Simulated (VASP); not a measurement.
# CsGeBr3 (Pm-3m) in VASP: a series of runs

CsGeBr3 is run at these levels: PBEsol; tasks: single point.

All numbers are computed with VASP 6.6.1; they aren't measurements. Logs are shortened: lines on timing, memory, paths and dates and some standing lists are left out, and cuts for length are marked.

## (1) The cell of the first run

The structure is cubic, space group Pm-3m (No. 221). The conventional cell has a = 5.630 Å, b = 5.630 Å, c = 5.630 Å, α = 90.00°, β = 90.00°, γ = 90.00°. Cs (site symmetry m-3m) has 12 Br at 3.98 Å and 8 Ge at 4.88 Å within 5.2 Å. Ge (site symmetry m-3m) has 6 Br at 2.81 Å within 3.7 Å. Within 3.7 Å of Br (site symmetry 4/mmm) lie 2 Ge at 2.81 Å.

## (2) Single point, PBEsol

Contents of INCAR:

```
SYSTEM = CsGeBr3
PREC = Accurate
ENCUT = 500
EDIFF = 1E-6
ISMEAR = 0
SIGMA = 0.01
LREAL = .FALSE.
LASPH = .TRUE.
NELM = 120
ALGO = Normal
ISIF = 2
LWAVE = .FALSE.
LCHARG = .FALSE.
GGA = PS
NBANDS = 30
GGA_COMPAT = .FALSE.
```

Contents of KPOINTS:

```
regular mesh
0
G
  3 3 3
  0 0 0
```

Contents of POSCAR:

```
CsGeBr3
1.0
    5.6299984965      0.0000000000      0.0000000000
    0.0000000000      5.6299984965      0.0000000000
    0.0000000000      0.0000000000      5.6299984965
Cs Ge Br
1 1 3
Direct
    0.0000000000      0.0000000000      0.0000000000
    0.5000000000      0.5000000000      0.5000000000
    0.5000000000      0.5000000000      0.0000000000
    0.5000000000      0.0000000000      0.5000000000
    0.0000000000      0.5000000000      0.5000000000
```

Potentials or basis: VASP PAW PBE potentials, release 64 (Cs_sv, Ge_d, Br).

The run is started by

```
cat potpaw_PBE.64/Cs_sv/POTCAR potpaw_PBE.64/Ge_d/POTCAR potpaw_PBE.64/Br/POTCAR > POTCAR
mpirun -np 1 vasp_std > vasp.out
```

OUTCAR:

```text
SYSTEM = CsGeBr3
   PREC = Accurate
   ENCUT = 500
   EDIFF = 1E-6
   ISMEAR = 0
   LREAL = .FALSE.
   LASPH = .TRUE.
   NELM = 120
   ISIF = 2
   GGA = PS

 ion  position               nearest neighbor table
   1  0.000  0.000  0.000-
   2  0.500  0.500  0.500-   3 2.81   4 2.81   5 2.81   3 2.81   4 2.81   5 2.81
   3  0.500  0.500  0.000-   2 2.81   2 2.81
   4  0.500  0.000  0.500-   2 2.81   2 2.81
   5  0.000  0.500  0.500-   2 2.81   2 2.81

  LATTYP: Found a simple cubic cell.
 ALAT       =     5.6299984965

  Lattice vectors:

 A1 = (   5.6299984965,   0.0000000000,   0.0000000000)
 A2 = (   0.0000000000,   5.6299984965,   0.0000000000)
 A3 = (   0.0000000000,   0.0000000000,   5.6299984965)

Analysis of symmetry for initial positions (statically):
=====================================================================
 Subroutine PRICEL returns:
 Original cell was already a primitive cell.

 Routine SETGRP: Setting up the symmetry group for a
 simple cubic supercell.

 Subroutine GETGRP returns: Found 48 space group operations
 (whereof 48 operations were pure point group operations)
 out of a pool of 48 trial point group operations.

The static configuration has the point symmetry O_h .

Analysis of symmetry for dynamics (positions and initial velocities):
=====================================================================
 Subroutine PRICEL returns:
 Original cell was already a primitive cell.

 Routine SETGRP: Setting up the symmetry group for a
 simple cubic supercell.

 Subroutine GETGRP returns: Found 48 space group operations
 (whereof 48 operations were pure point group operations)
 out of a pool of 48 trial point group operations.

The dynamic configuration has the point symmetry O_h .

 Subroutine INISYM returns: Found 48 space group operations
 (whereof 48 operations are pure point group operations),
 and found     1 'primitive' translations

----------------------------------------------------------------------------------------

                                     Primitive cell

  volume of cell :     178.4534

  direct lattice vectors                    reciprocal lattice vectors
     5.629998496  0.000000000  0.000000000     0.177619941  0.000000000  0.000000000
     0.000000000  5.629998496  0.000000000     0.000000000  0.177619941  0.000000000
     0.000000000  0.000000000  5.629998496     0.000000000  0.000000000  0.177619941

  length of vectors
     5.629998496  5.629998496  5.629998496     0.177619941  0.177619941  0.177619941

  position of ions in fractional coordinates (direct lattice)
     0.000000000  0.000000000  0.000000000
     0.500000000  0.500000000  0.500000000
     0.500000000  0.500000000  0.000000000
     0.500000000  0.000000000  0.500000000
     0.000000000  0.500000000  0.500000000

  ion indices of the primitive-cell ions
   primitive index   ion index
                 1           1
                 2           2
                 3           3
                 4           4
                 5           5

----------------------------------------------------------------------------------------

 KPOINTS: regular mesh

Automatic generation of k-mesh.
 Grid dimensions read from file:
 generate k-points for:    3    3    3

 Generating k-lattice:

  Cartesian coordinates                     Fractional coordinates (reciprocal lattice)
     0.059206647  0.000000000  0.000000000     0.333333333  0.000000000  0.000000000
     0.000000000  0.059206647  0.000000000     0.000000000  0.333333333  0.000000000
     0.000000000  0.000000000  0.059206647     0.000000000  0.000000000  0.333333333

  Length of vectors
     0.059206647  0.059206647  0.059206647

  Shift w.r.t. Gamma in fractional coordinates (k-lattice)
     0.000000000  0.000000000  0.000000000

 Subroutine IBZKPT returns following result:
 ===========================================

 Found      4 irreducible k-points:

 Following reciprocal coordinates:
            Coordinates               Weight
  0.000000  0.000000  0.000000      1.000000
  0.333333  0.000000  0.000000      6.000000
  0.333333  0.333333  0.000000     12.000000
  0.333333  0.333333  0.333333      8.000000
   k-points           NKPTS =      4   k-points in BZ     NKDIM =      4   number of bands    NBANDS=     30
   number of dos      NEDOS =    301   number of ions     NIONS =      5
   total plane-waves  NPLWV =  74088
   dimension x,y,z NGX =    42 NGY =   42 NGZ =   42
   dimension x,y,z NGXF=    84 NGYF=   84 NGZF=   84
   ions per type =               1   1   3
   NGX,Y,Z   is equivalent  to a cutoff of  12.40, 12.40, 12.40 a.u.
   NGXF,Y,Z  is equivalent  to a cutoff of  24.80, 24.80, 24.80 a.u.
 SYSTEM =  CsGeBr3
   PREC   = accura    normal or accurate (medium, high low for compatibility)
   ISTART =      0    job   : 0-new  1-cont  2-samecut
   ICHARG =      2    charge: 1-file 2-atom 10-const
   ISPIN  =      1    spin polarized calculation?
   LNONCOLLINEAR =      F non collinear calculations
   LSORBIT =      F    spin-orbit coupling
   LASPH  =      T    aspherical Exc in radial PAW
   ENCUT  =  500.0 eV  36.75 Ry    6.06 a.u.  10.26 10.26 10.26*2*pi/ulx,y,z
   NELM   =    120;   NELMIN=  2; NELMDL= -5     # of ELM steps
   EDIFF  = 0.1E-05   stopping-criterion for ELM
   LREAL  =      F    real-space projection
   EDIFFG = 0.1E-04   stopping-criterion for IOM
   NSW    =      0    number of steps for IOM
   IBRION =     -1    ionic relax: 0-MD 1-quasi-New 2-CG
   NFREE  =      0    steps in history (QN), initial steepest desc. (CG)
   ISIF   =      2    stress and relaxation
   ISYM   =      2    0-nonsym 1-usesym 2-fastsym
   POTIM  = 0.5000    time-step for ionic-motion
   TEBEG  =    0.0;   TEEND  =   0.0 temperature during run
   PSTRESS=    0.0 pullay stress
   NELECT =      44.0000    total number of electrons
   NUPDOWN=      -1.0000    fix difference up-down
   EMIN   =  10.00;   EMAX   =-10.00  energy-range for DOS
   EFERMI =   0.00;   METHOD = LEGACY
   ISMEAR =     0;   SIGMA  =   0.01  broadening in eV -4-tet -1-fermi 0-gaus
   EFERMI_NEDOS =   21; number of points for ismear=-14 and -15
   IALGO  =     38    algorithm
   IMIX   =      4    mixing-type and parameters
     AMIX     =   0.40;   BMIX     =  1.00
     AMIX_MAG =   1.60;   BMIX_MAG =  1.00
  volume/ion in A,a.u.               =      35.69       240.85
  Fermi-wavevector in a.u.,A,eV,Ry     =   1.026559  1.939916 14.338150  1.053824
  Thomas-Fermi vector in A             =   2.160459
   LORBIT       =      0    0 simple, 1 ext, 2 COOP (PROOUT), +10 PAW based schemes
   GGA     = PS    functional components
   LHFCALC =     F    Hartree Fock is set to
   AEXX    =    0.0000 exact exchange contribution
   IVDW    =     0    specifies the selected vdW correction
   LEPSILON=     F    determine dielectric tensor
   LRPA    =     F    only Hartree local field effects (RPA)
 non-spin polarized calculation
 Gauss-broadening in eV      SIGMA  =   0.01
  energy-cutoff  :      500.00
  volume of cell :      178.45
 maximum number of plane-waves:      4553
 NGX is ok and might be reduce to    42
   NGX = 21   NGY = 21   NGZ = 21

 number of electron      43.9999958 magnetization

 Free energy of the ion-electron system (eV)
  ---------------------------------------------------
  ext. energy  EPLUGINS =         0.00000000
  ---------------------------------------------------
  free energy    TOTEN  =       -17.10755678 eV

  energy without entropy =      -17.10755678  energy(sigma->0) =      -17.10755678

 E-fermi :  -0.2097     XC(G=0):  -8.2076

 val. band max:       -0.2843043209   @ k =   0.3333   0.3333   0.3333
 cond. band min:       3.2127242031   @ k =   0.3333   0.3333   0.3333
 fundamental gap:      3.4970285241
 Fermi energy:        -0.2096988006

 k-point     1 :       0.0000    0.0000    0.0000
  band No.  band energies     occupation
      1     -23.8371      2.00000
      2     -23.8371      2.00000
      3     -23.8286      2.00000
      4     -23.8286      2.00000
      5     -23.8286      2.00000
      6     -19.9420      2.00000
[... 22 lines left out ...]
     29       6.4474      0.00000
     30       6.4474      0.00000

 k-point     2 :       0.3333    0.0000    0.0000
  band No.  band energies     occupation
      1     -23.8371      2.00000
      2     -23.8364      2.00000
      3     -23.8287      2.00000
      4     -23.8287      2.00000
      5     -23.8286      2.00000
      6     -19.9401      2.00000
[... 22 lines left out ...]
     29       6.3498      0.00000
     30       7.1559      0.00000

 k-point     3 :       0.3333    0.3333    0.0000
  band No.  band energies     occupation
      1     -23.8368      2.00000
      2     -23.8361      2.00000
      3     -23.8287      2.00000
      4     -23.8287      2.00000
      5     -23.8287      2.00000
      6     -19.9385      2.00000
[... 22 lines left out ...]
     29       7.1483      0.00000
     30       7.4180      0.00000

 k-point     4 :       0.3333    0.3333    0.3333
  band No.  band energies     occupation
      1     -23.8361      2.00000
      2     -23.8361      2.00000
      3     -23.8287      2.00000
      4     -23.8287      2.00000
      5     -23.8287      2.00000
      6     -19.9371      2.00000
[... 22 lines left out ...]
     29       7.1492      0.00000
     30       7.6556      0.00000

------------------------ aborting loop because EDIFF is reached ----------------------------------------

  FORCE on cell =-STRESS in cart. coord.  units (eV):
  Direction    XX          YY          ZZ          XY          YZ          ZX
  --------------------------------------------------------------------------------------
  -------------------------------------------------------------------------------------
  Total       -2.5517788     -2.5517788     -2.5517788     -0.0000000     -0.0000000      0.0000000
  in kB      -22.9101939    -22.9101939    -22.9101939     -0.0000000     -0.0000000      0.0000000
  external PRESSURE =     -22.9101939 kB  Pullay stress =       0.0000000 kB

 VOLUME and BASIS-vectors are now :
 -----------------------------------------------------------------------------
  energy-cutoff  :      500.00
  volume of cell :      178.45
      direct lattice vectors                 reciprocal lattice vectors
     5.629998496  0.000000000  0.000000000     0.177619941  0.000000000  0.000000000
     0.000000000  5.629998496  0.000000000     0.000000000  0.177619941  0.000000000
     0.000000000  0.000000000  5.629998496     0.000000000  0.000000000  0.177619941

 POSITION                                       TOTAL-FORCE (eV/Angst)
 -----------------------------------------------------------------------------------
      0.00000      0.00000      0.00000         0.000000      0.000000      0.000000
      2.81500      2.81500      2.81500         0.000000      0.000000      0.000000
      2.81500      2.81500      0.00000         0.000000      0.000000      0.000000
      2.81500      0.00000      2.81500         0.000000      0.000000      0.000000
      0.00000      2.81500      2.81500         0.000000      0.000000      0.000000
 -----------------------------------------------------------------------------------
    total drift:                                0.000000     -0.000000     -0.000000

  FREE ENERGIE OF THE ION-ELECTRON SYSTEM (eV)
  ---------------------------------------------------
  free  energy   TOTEN  =       -17.1075567772 eV

  energy  without entropy=      -17.1075567772  energy(sigma->0) =      -17.10755678
```

Wall time 12 s (1 thread of Intel Xeon 6975P-C (Granite Rapids), shared host); peak memory 0.25 GiB.

What came out:

| Quantity | Value |
| --- | --- |
| Free energy | -17.1076 eV |
| Pressure | -2.3 GPa |
| Band gap on the k mesh | 3.50 eV |

Caveat: the PAW data sets were made with another functional, which shifts forces and pressure a little; spin-orbit coupling is left out, which moves the levels of the heavy elements; an odd mesh through Γ misses points on the zone boundary, where band edges can lie.

## (3) Single point, PBEsol

This run uses another cell than the first one, of 36.59 Å³/atom.

Contents of INCAR:

```
  ALGO = Normal
  EDIFF = 1E-6
  ENCUT = 500
  GGA = PS
  GGA_COMPAT = F
  ISIF = 2
  ISMEAR = 0
  LASPH = T
  LCHARG = T
  LELF = T
  LREAL = F
  LVHAR = T
  LWAVE = F
  NBANDS = 30
  NELM = 120
  PREC = Accurate
  SIGMA = 0.01
```

Contents of KPOINTS:

```
k-points
0
Gamma
  3 3 3
```

POSCAR: that of step 2 with these lines changed.

```diff
@@ -2,5 +2,5 @@
 1.0
-    5.6299984965      0.0000000000      0.0000000000
-    0.0000000000      5.6299984965      0.0000000000
-    0.0000000000      0.0000000000      5.6299984965
+    5.6771136451      0.0000000000      0.0000000000
+    0.0000000000      5.6771136451      0.0000000000
+    0.0000000000      0.0000000000      5.6771136451
 Cs Ge Br
```

Potentials or basis: VASP PAW PBE potentials, release 64 (Cs_sv, Ge_d, Br).

The run is started by

```
cat potpaw_PBE.64/Cs_sv/POTCAR potpaw_PBE.64/Ge_d/POTCAR potpaw_PBE.64/Br/POTCAR > POTCAR
mpirun -np 1 vasp_std > vasp.out
```

It took 14 s on 1 thread of Intel Xeon 6975P-C (Granite Rapids), shared host; peak memory 0.25 GiB.

Results (log left out):

```
Free energy            : -17.0387 eV
Pressure               : -2.7 GPa
Band gap on the k mesh : 3.47 eV
```

Levels at points of the mesh, in eV from the valence-band top:
| k point | band 18 | band 19 | band 20 | band 21 | band 22 | band 23 | band 24 | band 25 | band 26 | band 27 |
| --- | --- | --- | --- | --- | --- | --- | --- | --- | --- | --- |
| (0.00, 0.00, 0.00) | -0.62 | -0.62 | -0.43 | -0.43 | -0.43 | 4.69 | 5.63 | 5.63 | 6.27 | 6.27 |

Caveat: the PAW data sets were made with another functional, which shifts forces and pressure a little; spin-orbit coupling is left out, which moves the levels of the heavy elements; an odd mesh through Γ misses points on the zone boundary, where band edges can lie.
